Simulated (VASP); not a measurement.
YHg2, 3 atoms in the cell. Symmetry: P6/mmm, No. 191, hexagonal system. The conventional cell has a = 4.930 Å, b = 4.930 Å, c = 3.490 Å, α = 90.00°, β = 90.00°, γ = 120.00°. Around Y (site symmetry 6/mmm) lie 12 Hg at 3.34 Å and 2 Y at 3.49 Å. Hg (site symmetry -6m2) has 3 Hg at 2.85 Å as nearest neighbours.  The cell isn't the ideal one: cell and atoms relaxed tightly for response.

* Program: VASP 6.6.1
* Task: single point
* Functional: PBE
* Potentials or basis: VASP PAW PBE potentials, release 64 (Y_sv, Hg)
* Cutoff: 520 eV
* k mesh: 12 × 12 × 12
* Occupations: fermi-dirac, width 0.15 eV
* Spin: no spin polarisation
* Dipole correction: no
* Further INCAR settings: ALGO = Fast; EDIFF = 1e-06; NBANDS = 24

Potentials or basis: VASP PAW PBE potentials, release 64 (Y_sv, Hg).

Command:

```bash
$ cat potpaw_PBE.64/Y_sv/POTCAR potpaw_PBE.64/Hg/POTCAR > POTCAR
$ mpirun -np 1 vasp_std > vasp.out
```

Hardware: 1 thread of Intel(R) Xeon(R) Platinum 8488C (Sapphire Rapids), on a shared host.

Estimate the wall time of this run.

Run time: 3 min on 1 thread of Intel(R) Xeon(R) Platinum 8488C (Sapphire Rapids) (shared host), peak memory 0.4 GiB. Counts: scf iterations 17, k points 133.
